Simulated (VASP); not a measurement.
# MnCo (Pm-3m) in VASP: a series of runs

Runs on MnCo. Level: PBEsol. Tasks: single point.

Everything below comes from runs of VASP 6.6.1. Logs are shortened: lines on timing, memory, paths and dates and some standing lists are left out, and cuts for length are marked.

## 1. The cell of the first run

Symmetry: Pm-3m, No. 221, cubic system. Conventional cell: a = 2.739 Å, b = 2.739 Å, c = 2.739 Å, α = 90.00°, β = 90.00°, γ = 90.00°. Within 3.1 Å of Mn (site symmetry m-3m) lie 8 Co at 2.37 Å and 6 Mn at 2.74 Å. Within 3.1 Å of Co (site symmetry m-3m) lie 8 Mn at 2.37 Å and 6 Co at 2.74 Å.

## 2. Single point, PBEsol, collinear spin, ferromagnetic start

File INCAR:

```
PREC = Accurate
ENCUT = 520
EDIFF = 1E-6
ISMEAR = -1
SIGMA = 0.1
LREAL = False
LASPH = True
NELM = 150
ALGO = Normal
ISIF = 2
LWAVE = False
LCHARG = False
ISPIN = 2
MAGMOM = 2.7 1.3
LORBIT = 11
LMAXMIX = 4
GGA = PS
NBANDS = 22
```

File KPOINTS:

```
regular mesh
0
Gamma
  14 14 14
```

File POSCAR:

```
MnCo
1.0
    2.7394560000      0.0000000000      0.0000000000
    0.0000000000      2.7394560000      0.0000000000
    0.0000000000      0.0000000000      2.7394560000
Mn Co
1 1
Direct
    0.0000000000      0.0000000000      0.0000000000
    0.5000000000      0.5000000000      0.5000000000
```

Potentials or basis: VASP PAW PBE potentials, release 64 (Mn_pv, Co).

Started as:

```
cat potpaw_PBE.64/Mn_pv/POTCAR potpaw_PBE.64/Co/POTCAR > POTCAR
mpirun -np 1 vasp_std > vasp.out
```

OUTCAR:

```text
PREC = Accurate
   ENCUT = 520
   EDIFF = 1E-6
   ISMEAR = -1
   LREAL = False
   LASPH = True
   NELM = 150
   ISIF = 2
   ISPIN = 2
   LORBIT = 11
   GGA = PS

 ion  position               nearest neighbor table
   1  0.000  0.000  0.000-   2 2.37   2 2.37   2 2.37   2 2.37   2 2.37   2 2.37   2 2.37   2 2.37

   2  0.500  0.500  0.500-   1 2.37   1 2.37   1 2.37   1 2.37   1 2.37   1 2.37   1 2.37   1 2.37

  LATTYP: Found a simple cubic cell.
 ALAT       =     2.7394560000

  Lattice vectors:

 A1 = (   2.7394560000,   0.0000000000,   0.0000000000)
 A2 = (   0.0000000000,   2.7394560000,   0.0000000000)
 A3 = (   0.0000000000,   0.0000000000,   2.7394560000)

Analysis of symmetry for initial positions (statically):
=====================================================================
 Subroutine PRICEL returns:
 Original cell was already a primitive cell.

 Routine SETGRP: Setting up the symmetry group for a
 simple cubic supercell.

 Subroutine GETGRP returns: Found 48 space group operations
 (whereof 48 operations were pure point group operations)
 out of a pool of 48 trial point group operations.

The static configuration has the point symmetry O_h .

Analysis of symmetry for dynamics (positions and initial velocities):
=====================================================================
 Subroutine PRICEL returns:
 Original cell was already a primitive cell.

 Routine SETGRP: Setting up the symmetry group for a
 simple cubic supercell.

 Subroutine GETGRP returns: Found 48 space group operations
 (whereof 48 operations were pure point group operations)
 out of a pool of 48 trial point group operations.

The dynamic configuration has the point symmetry O_h .

Analysis of structural, dynamic, and magnetic symmetry:
=====================================================================
 Subroutine PRICEL returns:
 Original cell was already a primitive cell.

 Routine SETGRP: Setting up the symmetry group for a
 simple cubic supercell.

 Subroutine GETGRP returns: Found 48 space group operations
 (whereof 48 operations were pure point group operations)
 out of a pool of 48 trial point group operations.

The overall configuration has the point symmetry O_h .

 Subroutine INISYM returns: Found 48 space group operations
 (whereof 48 operations are pure point group operations),
 and found     1 'primitive' translations

----------------------------------------------------------------------------------------

                                     Primitive cell

  volume of cell :      20.5586

  direct lattice vectors                    reciprocal lattice vectors
     2.739456000  0.000000000  0.000000000     0.365035978  0.000000000  0.000000000
     0.000000000  2.739456000  0.000000000     0.000000000  0.365035978  0.000000000
     0.000000000  0.000000000  2.739456000     0.000000000  0.000000000  0.365035978

  length of vectors
     2.739456000  2.739456000  2.739456000     0.365035978  0.365035978  0.365035978

  position of ions in fractional coordinates (direct lattice)
     0.000000000  0.000000000  0.000000000
     0.500000000  0.500000000  0.500000000

  ion indices of the primitive-cell ions
   primitive index   ion index
                 1           1
                 2           2

----------------------------------------------------------------------------------------

 KPOINTS: regular mesh

Automatic generation of k-mesh.
 Grid dimensions read from file:
 generate k-points for:   14   14   14

 Generating k-lattice:

  Cartesian coordinates                     Fractional coordinates (reciprocal lattice)
     0.026073998  0.000000000  0.000000000     0.071428571  0.000000000  0.000000000
     0.000000000  0.026073998  0.000000000     0.000000000  0.071428571  0.000000000
     0.000000000  0.000000000  0.026073998     0.000000000  0.000000000  0.071428571

  Length of vectors
     0.026073998  0.026073998  0.026073998

  Shift w.r.t. Gamma in fractional coordinates (k-lattice)
     0.000000000  0.000000000  0.000000000

 Subroutine IBZKPT returns following result:
 ===========================================

 Found    120 irreducible k-points:

 Following reciprocal coordinates:
            Coordinates               Weight
  0.000000  0.000000  0.000000      1.000000
  0.071429  0.000000  0.000000      6.000000
  0.142857  0.000000  0.000000      6.000000
  0.214286  0.000000  0.000000      6.000000
  0.285714  0.000000  0.000000      6.000000
  0.357143  0.000000  0.000000      6.000000
[... 16 lines left out ...]
  0.285714  0.214286  0.000000     24.000000
  0.357143  0.214286  0.000000     24.000000
 [... further k-points ...]
   k-points           NKPTS =    120   k-points in BZ     NKDIM =    120   number of bands    NBANDS=     22
   number of dos      NEDOS =    301   number of ions     NIONS =      2
   total plane-waves  NPLWV =   8000
   dimension x,y,z NGX =    20 NGY =   20 NGZ =   20
   dimension x,y,z NGXF=    40 NGYF=   40 NGZF=   40
   ions per type =               1   1
   NGX,Y,Z   is equivalent  to a cutoff of  12.14, 12.14, 12.14 a.u.
   NGXF,Y,Z  is equivalent  to a cutoff of  24.27, 24.27, 24.27 a.u.
 SYSTEM =  unknown system
   PREC   = accura    normal or accurate (medium, high low for compatibility)
   ISTART =      0    job   : 0-new  1-cont  2-samecut
   ICHARG =      2    charge: 1-file 2-atom 10-const
   ISPIN  =      2    spin polarized calculation?
   LNONCOLLINEAR =      F non collinear calculations
   LSORBIT =      F    spin-orbit coupling
   LASPH  =      T    aspherical Exc in radial PAW
   ENCUT  =  520.0 eV  38.22 Ry    6.18 a.u.   5.09  5.09  5.09*2*pi/ulx,y,z
   NELM   =    150;   NELMIN=  2; NELMDL= -5     # of ELM steps
   EDIFF  = 0.1E-05   stopping-criterion for ELM
   LREAL  =      F    real-space projection
   EDIFFG = 0.1E-04   stopping-criterion for IOM
   NSW    =      0    number of steps for IOM
   IBRION =     -1    ionic relax: 0-MD 1-quasi-New 2-CG
   NFREE  =      0    steps in history (QN), initial steepest desc. (CG)
   ISIF   =      2    stress and relaxation
   ISYM   =      2    0-nonsym 1-usesym 2-fastsym
   POTIM  = 0.5000    time-step for ionic-motion
   TEBEG  =    0.0;   TEEND  =   0.0 temperature during run
   PSTRESS=    0.0 pullay stress
   NELECT =      22.0000    total number of electrons
   NUPDOWN=      -1.0000    fix difference up-down
   EMIN   =  10.00;   EMAX   =-10.00  energy-range for DOS
   EFERMI =   0.00;   METHOD = LEGACY
   ISMEAR =    -1;   SIGMA  =   0.10  broadening in eV -4-tet -1-fermi 0-gaus
   EFERMI_NEDOS =   21; number of points for ismear=-14 and -15
   IALGO  =     38    algorithm
   IMIX   =      4    mixing-type and parameters
     AMIX     =   0.40;   BMIX     =  1.00
     AMIX_MAG =   1.60;   BMIX_MAG =  1.00
  volume/ion in A,a.u.               =      10.28        69.37
  Fermi-wavevector in a.u.,A,eV,Ry     =   1.674498  3.164343 38.149985  2.803945
  Thomas-Fermi vector in A             =   2.759283
   LORBIT       =     11    0 simple, 1 ext, 2 COOP (PROOUT), +10 PAW based schemes
   GGA     = PS    functional components
   LHFCALC =     F    Hartree Fock is set to
   AEXX    =    0.0000 exact exchange contribution
   IVDW    =     0    specifies the selected vdW correction
   LEPSILON=     F    determine dielectric tensor
   LRPA    =     F    only Hartree local field effects (RPA)
 spin polarized calculation
  energy-cutoff  :      520.00
  volume of cell :       20.56
 maximum number of plane-waves:       564
   NGX = 11   NGY = 11   NGZ = 11

 number of electron      22.0000005 magnetization       3.8836949

 Free energy of the ion-electron system (eV)
  ---------------------------------------------------
  ext. energy  EPLUGINS =         0.00000000
  ---------------------------------------------------
  free energy    TOTEN  =       -17.31750019 eV

  energy without entropy =      -17.25668603  energy(sigma->0) =      -17.28709311

 E-fermi :  11.2218     XC(G=0): -14.1550

 val. band max:       11.2141169923   @ k =   0.3571   0.1429   0.0714
 cond. band min:      11.2292220574   @ k =   0.3571   0.0714   0.0714
 fundamental gap:      0.0151050651
 Fermi energy:        11.2218408965

 spin component 1

 k-point     1 :       0.0000    0.0000    0.0000
  band No.  band energies     occupation
      1     -37.7912      1.00000
      2     -37.7912      1.00000
      3     -37.7912      1.00000
      4       1.8325      1.00000
      5       5.5676      1.00000
      6       5.5676      1.00000
[... 14 lines left out ...]
     21      36.1231      0.00000
     22      36.1231      0.00000

 k-point     2 :       0.0714    0.0000    0.0000
  band No.  band energies     occupation
      1     -37.7991      1.00000
      2     -37.7907      1.00000
      3     -37.7907      1.00000
      4       1.9481      1.00000
      5       5.6199      1.00000
      6       5.6238      1.00000
[... 542 lines left out ...]
 k-point    24 :       0.3571    0.2143    0.0000
  band No.  band energies     occupation
      1     -37.9121      1.00000
      2     -37.8409      1.00000
      3     -37.7780      1.00000
      4       4.9271      1.00000
      5       6.3355      1.00000
      6       7.2745      1.00000
[... 14 lines left out ...]
     21      33.7336      0.00000
     22      35.7107      0.00000

 [... further k-points ...]

 spin component 2

 k-point     1 :       0.0000    0.0000    0.0000
  band No.  band energies     occupation
      1     -35.0246      1.00000
      2     -35.0246      1.00000
      3     -35.0246      1.00000
      4       2.2116      1.00000
      5       7.1179      1.00000
      6       7.1179      1.00000
[... 14 lines left out ...]
     21      36.2819      0.00000
     22      36.2819      0.00000

 k-point     2 :       0.0714    0.0000    0.0000
  band No.  band energies     occupation
      1     -35.0336      1.00000
      2     -35.0241      1.00000
      3     -35.0241      1.00000
      4       2.3279      1.00000
      5       7.1681      1.00000
      6       7.1751      1.00000
[... 542 lines left out ...]
 k-point    24 :       0.3571    0.2143    0.0000
  band No.  band energies     occupation
      1     -35.1605      1.00000
      2     -35.0802      1.00000
      3     -35.0095      1.00000
      4       5.4810      1.00000
      5       7.6349      1.00000
      6       8.7446      1.00000
[... 14 lines left out ...]
     21      34.4044      0.00000
     22      36.2512      0.00000

 [... further k-points ...]
[... 5 lines left out ...]
  --------------------------------------------------------------------------------------
  -------------------------------------------------------------------------------------
  Total        2.5296095      2.5296095      2.5296095     -0.0000000     -0.0000000     -0.0000000
  in kB      197.1383330    197.1383330    197.1383330     -0.0000000     -0.0000000     -0.0000000
  external PRESSURE =     197.1383330 kB  Pullay stress =       0.0000000 kB

 VOLUME and BASIS-vectors are now :
 -----------------------------------------------------------------------------
  energy-cutoff  :      520.00
  volume of cell :       20.56
      direct lattice vectors                 reciprocal lattice vectors
     2.739456000  0.000000000  0.000000000     0.365035978  0.000000000  0.000000000
     0.000000000  2.739456000  0.000000000     0.000000000  0.365035978  0.000000000
     0.000000000  0.000000000  2.739456000     0.000000000  0.000000000  0.365035978

 POSITION                                       TOTAL-FORCE (eV/Angst)
 -----------------------------------------------------------------------------------
      0.00000      0.00000      0.00000         0.000000      0.000000      0.000000
      1.36973      1.36973      1.36973         0.000000      0.000000      0.000000
 -----------------------------------------------------------------------------------
    total drift:                               -0.000000      0.000000      0.000000

  FREE ENERGIE OF THE ION-ELECTRON SYSTEM (eV)
  ---------------------------------------------------
  free  energy   TOTEN  =       -17.3175001858 eV

  energy  without entropy=      -17.2566860300  energy(sigma->0) =      -17.28709311

 total charge

# of ion       s       p       d       tot
------------------------------------------
    1        0.411   6.411   5.125  11.948
    2        0.554   0.628   7.356   8.537
--------------------------------------------------
tot          0.965   7.039  12.481  20.485

 magnetization (x)

# of ion       s       p       d       tot
------------------------------------------
    1       -0.001  -0.006   2.574   2.566
    2       -0.005  -0.021   1.299   1.274
--------------------------------------------------
tot         -0.006  -0.027   3.873   3.840
```

It took 35 s on 1 thread of Intel Xeon 6975P-C (Granite Rapids), shared host; peak memory 0.19 GiB.

Results:

```
Free energy                                           : -17.3175 eV
Pressure                                              : 19.7 GPa
Net moment                                            : 3.88 μB per cell
Site moments                                          : Mn +2.57; Co +1.27 μB
Valence electrons inside the program's atomic spheres : Mn 11.95; Co 8.54
```

Levels at points of the mesh, in eV from the Fermi level:
Spin up:
| k point | band 10 | band 11 | band 12 | band 13 | band 14 | band 15 | band 16 | band 17 |
| --- | --- | --- | --- | --- | --- | --- | --- | --- |
| (0.00, 0.00, 0.00) | -1.12 | -1.12 | 0.34 | 0.34 | 0.34 | 10.26 | 10.26 | 10.26 |
| (0.50, 0.00, 0.00) | -1.88 | -1.88 | -1.59 | -0.81 | -0.27 | 1.01 | 17.47 | 18.06 |
| (0.50, 0.50, 0.00) | -0.80 | -0.23 | 0.17 | 0.17 | 0.62 | 0.62 | 8.06 | 8.39 |
| (0.50, 0.50, 0.50) | -1.41 | -1.41 | -0.18 | -0.18 | 9.01 | 9.01 | 9.01 | 9.40 |
Spin down:
| k point | band 6 | band 7 | band 8 | band 9 | band 10 | band 11 | band 12 | band 13 |
| --- | --- | --- | --- | --- | --- | --- | --- | --- |
| (0.00, 0.00, 0.00) | -4.10 | -1.29 | -1.29 | -1.29 | 1.26 | 1.26 | 2.47 | 2.47 |
| (0.50, 0.00, 0.00) | -2.13 | -1.35 | -1.35 | -0.97 | -0.54 | 0.29 | 0.29 | 1.37 |
| (0.50, 0.50, 0.00) | -2.59 | -2.59 | 0.51 | 0.53 | 0.53 | 0.70 | 1.42 | 2.62 |
| (0.50, 0.50, 0.50) | -2.86 | -2.25 | -2.25 | -2.25 | 0.56 | 0.56 | 2.69 | 2.69 |

Caveat: the PAW data sets were made with another functional, which shifts forces and pressure a little.

## 3. Single point, PBEsol, collinear spin, ferromagnetic start

This run uses another cell than the first one, of 13.07 Å³/atom, 1.271 times its volume.

File INCAR:

```
ALGO = Normal
EDIFF = 1E-7
ENCUT = 520
GGA = PS
ISIF = 2
ISMEAR = -1
ISPIN = 2
LASPH = T
LCHARG = F
LMAXMIX = 4
LORBIT = 11
LREAL = F
LWAVE = F
MAGMOM = 2.7 1.3
NBANDS = 22
NELM = 150
PREC = Accurate
SIGMA = 0.1
```

File KPOINTS:

```
k-points
0
Gamma
  14 14 14
```

File POSCAR:

```
MnCo
1.0
    2.9677440000      0.0000000000      0.0000000000
    0.0000000000      2.9677440000      0.0000000000
    0.0000000000      0.0000000000      2.9677440000
Mn Co
1 1
Direct
    0.0000000000      0.0000000000      0.0000000000
    0.5000000000      0.5000000000      0.5000000000
```

Potentials or basis: VASP PAW PBE potentials, release 64 (Mn_pv, Co).

Started as:

```
cat potpaw_PBE.64/Mn_pv/POTCAR potpaw_PBE.64/Co/POTCAR > POTCAR
mpirun -np 1 vasp_std > vasp.out
```

Wall time 45 s (1 thread of Intel Xeon 6975P-C (Granite Rapids), shared host); peak memory 0.23 GiB.

It converged, with:

| Item | Value |
| --- | --- |
| Free energy | -17.0558 eV |
| Pressure | -24.3 GPa |
| Net moment | 4.15 μB per cell |
| Site moments | Mn +3.02; Co +1.12 μB |
| Valence electrons inside the program's atomic spheres | Mn 11.56; Co 8.11 |

Levels at points of the mesh, in eV from the Fermi level:
Spin up:
```csv
k point,band 10,band 11,band 12,band 13,band 14,band 15,band 16,band 17
"(0.00, 0.00, 0.00)",-0.90,-0.90,0.17,0.17,0.17,8.84,8.84,8.84
"(0.50, 0.00, 0.00)",-1.42,-1.42,-0.88,-0.84,-0.18,0.42,15.21,15.21
"(0.50, 0.50, 0.00)",-0.70,-0.51,0.39,0.39,0.43,0.43,6.14,6.40
"(0.50, 0.50, 0.50)",-0.92,-0.92,-0.48,-0.48,7.59,7.59,7.59,7.88
```
Spin down:
```
           k point  band 7  band 8  band 9  band 10  band 11  band 12
(0.00, 0.00, 0.00)   -0.49   -0.49   -0.49     1.64     1.64     2.50
(0.50, 0.00, 0.00)   -0.63   -0.63   -0.03     0.20     0.99     0.99
(0.50, 0.50, 0.00)   -1.39    0.70    0.70     0.85     1.04     1.77
(0.50, 0.50, 0.50)   -1.03   -1.03   -1.03     0.88     0.88     2.83
```

Caveat: the PAW data sets were made with another functional, which shifts forces and pressure a little.

## 4. Single point, PBEsol, collinear spin, antiferromagnetic start

File INCAR:

```
PREC = Accurate ; ENCUT = 520
EDIFF = 1E-6 ; ISMEAR = -1
SIGMA = 0.1 ; LREAL = F
LASPH = T ; NELM = 150
ALGO = Normal ; ISIF = 2
LWAVE = F ; LCHARG = F
ISPIN = 2 ; MAGMOM = 3.5 -3.5 2 -2
LORBIT = 11 ; LMAXMIX = 4
GGA = PS ; NBANDS = 34
```

File KPOINTS:

```
Automatic mesh
0
Gamma
  7 14 14
```

File POSCAR:

```
MnCo
1.0
    5.7072000000      0.0000000000      0.0000000000
    2.8536000000      2.8536000000      0.0000000000
    2.8536000000      0.0000000000      2.8536000000
Mn Co
2 2
Direct
    0.0000000000      0.0000000000      0.0000000000
    0.5000000000      0.0000000000      0.0000000000
    0.7500000000      0.5000000000      0.5000000000
    0.2500000000      0.5000000000      0.5000000000
```

Started as:

```
cat potpaw_PBE.64/Mn_pv/POTCAR potpaw_PBE.64/Co/POTCAR > POTCAR
mpirun -np 1 vasp_std > vasp.out
```

It took 3.2 min on 1 thread of Intel Xeon 6975P-C (Granite Rapids), shared host; peak memory 0.3 GiB.

It converged, with:

* Free energy: -34.1781 eV
* Pressure: -9.8 GPa
* Band gap on the k mesh: zero (filled and empty bands overlap)
* Net moment: 0.00 μB per cell
* Site moments: Mn +2.90, -2.90; Co +0.43, -0.43 μB
* Valence electrons inside the program's atomic spheres: Mn 11.72; Co 8.31

Levels at points of the mesh, in eV from the Fermi level:
Spin up:
| k point | band 20 | band 21 | band 22 | band 23 | band 24 | band 25 |
| --- | --- | --- | --- | --- | --- | --- |
| (0.00, 0.00, 0.00) | -0.58 | -0.01 | -0.01 | 1.42 | 1.42 | 1.42 |
| (0.00, 0.50, 0.00) | -0.58 | -0.15 | -0.09 | 0.41 | 0.41 | 0.62 |
Spin down:
| k point | band 19 | band 20 | band 21 | band 22 | band 23 | band 24 | band 25 | band 26 |
| --- | --- | --- | --- | --- | --- | --- | --- | --- |
| (0.00, 0.00, 0.00) | -0.58 | -0.58 | -0.01 | -0.01 | 1.42 | 1.42 | 1.42 | 1.95 |
| (0.00, 0.50, 0.00) | -0.63 | -0.58 | -0.15 | -0.09 | 0.41 | 0.41 | 0.62 | 0.94 |

Caveat: the PAW data sets were made with another functional, which shifts forces and pressure a little.

## 5. Summary

| spin | cell | k mesh | gap on the mesh (eV) | pressure (GPa) | moment (μB) |
| --- | --- | --- | --- | --- | --- |
| collinear, ferromagnetic start | a = 2.739 Å, 2 atoms | 14 × 14 × 14 | none | 19.7 | 3.88 |
| collinear, ferromagnetic start | a = 2.968 Å, 2 atoms | 14 × 14 × 14 | none | -24.3 | 4.15 |
| collinear, antiferromagnetic start | a = 5.707, b = 4.036, c = 4.036 Å, angles 60.0, 45.0, 45.0°, 4 atoms | 7 × 14 × 14 | none | -9.8 | 0.00 |

Alike in all rows: task single point; level PBEsol; potentials or basis VASP PAW PBE potentials, release 64 (Mn_pv, Co); cutoff (eV) 520; smearing fermi-dirac 0.1 eV.

Caveats: the PAW data sets were made with another functional, which shifts forces and pressure a little.

Absolute energies hang on the potentials; compare differences alone.
